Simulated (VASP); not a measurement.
# CsMg3: relaxation of cell and atoms with LDA

Crystal: CsMg3.

```
Cs Mg
1.0
     3.75260    0.00000    0.00000
     0.00000    4.90076    0.00000
     0.00000    0.00000    8.43452
Cs Mg
1 3
Cartesian
  1.8763 0.0000 1.1605
  1.8763 2.4504 6.3178
  0.0000 2.4504 3.7886
  0.0000 0.0000 5.6021
```

The cell comes from a database or a generator and needn't be the stable form of this composition.

```
Program                : VASP 6.6.1
Task                   : relaxation of cell and atoms
Functional             : LDA
Potentials or basis    : VASP PAW LDA potentials, release 64 (Cs_sv, Mg)
Cutoff                 : 600 eV
k mesh                 : 5 × 5 × 3
Occupations            : fermi-dirac, width 0.05 eV
Spin                   : no spin polarisation
Target pressure        : 20 GPa
Further INCAR settings : ALGO = Normal; EDIFF = 1e-07; IBRION = 2; EDIFFG = -0.01; NSW = 40; ISIF = 3
Target pressure        : 20 GPa
```

```json
{
 "Relaxed volume": "19.50 Å³/atom",
 "Relaxed cell": "a = 3.003 Å, b = 4.925 Å, c = 5.275 Å, α = 90.00°, β = 90.00°, γ = 90.00°",
 "Space group after relaxing (to 0.05 Å)": "Pmm2 (No. 25)",
 "Energy change on relaxing (the enthalpy is what falls)": "+504.1 meV/atom",
 "Ionic steps": "33",
 "Pressure after relaxing": "20.0 GPa",
 "Largest force after relaxing": "0.007 eV/Å",
 "Band gap on the k mesh": "none (metal or under the smearing width)"
}
```

Forces in eV/Å, atoms in the order of the input:
```
Cs   0.000  0.000  0.000
Mg   0.000  0.000 -0.002
Mg   0.000  0.000  0.007
Mg   0.000  0.000 -0.005
```

Step by step:
```tsv
step	energy change (eV)	largest force (eV/Å)	pressure (GPa)	volume (Å³)
1	0.0000	0.0974	-1.46	155.12
2	6.9692	4.9486	58.53	65.27
3	1.9352	2.0994	18.75	88.52
4	2.0656	2.1845	19.73	87.43
5	2.2046	2.2744	20.78	86.33
6	2.0881	1.3914	20.73	84.39
7	2.2146	0.6240	21.80	81.40
8	2.3031	0.6513	22.28	80.58
9	1.7155	0.4215	17.42	84.65
10	1.7031	0.4166	17.32	84.75
11	1.7039	0.2786	17.54	84.09
12	1.7780	0.3564	18.73	81.68
13	2.9007	1.5390	25.63	74.95
14	1.8727	0.6243	19.52	80.43
15	2.0337	0.8759	20.63	78.99
16	1.9748	0.7893	20.22	79.45
17	1.9952	0.7163	19.78	78.94
18	1.9901	0.7233	19.80	78.98
19	2.0022	0.3716	19.87	78.54
20	2.0368	0.2967	20.04	78.18
21	2.0288	0.2311	20.07	78.14
22	2.0299	0.1764	20.14	78.11
23	2.0147	0.1585	20.00	78.17
24	1.9778	0.1114	19.64	78.36
25	1.9391	0.1715	19.04	78.72
26	1.9585	0.1218	19.40	78.50
27	2.0394	0.0713	20.18	77.83
28	2.0405	0.0706	20.19	77.82
29	2.0246	0.0245	20.07	77.95
30	2.0166	0.0183	20.01	78.01
31	2.0136	0.0156	19.98	78.03
32	2.0118	0.0140	19.96	78.05
33	2.0166	0.0066	20.02	78.01
```

Final structure:
```
Cs Mg
1.0
     3.00281    0.00000    0.00000
     0.00000    4.92481    0.00000
     0.00000    0.00000    5.27515
Cs Mg
1 3
Direct
  0.50000 0.00000 0.15920
  0.50000 0.50000 0.81839
  0.00000 0.50000 0.36115
  0.00000 0.00000 0.66125
```

Levels at points of the mesh, in eV from the Fermi level:
| k point | band 4 | band 5 | band 6 | band 7 | band 8 | band 9 | band 10 | band 11 |
| --- | --- | --- | --- | --- | --- | --- | --- | --- |
| (0.00, 0.00, 0.00) | -6.92 | -6.55 | -2.98 | -0.33 | 0.25 | 0.66 | 1.16 | 2.12 |

Wall time 6.8 min on 1 thread of Intel(R) Xeon(R) Platinum 8488C (Sapphire Rapids), on a shared host, peak memory 0.26 GiB.

Caveat: the cell is relaxed towards a set pressure, so the enthalpy falls and the energy may rise; the volume moved by over 15 % at a fixed basis, so the end points are rough. Spin-orbit coupling is left out, which matters for the levels of Cs.
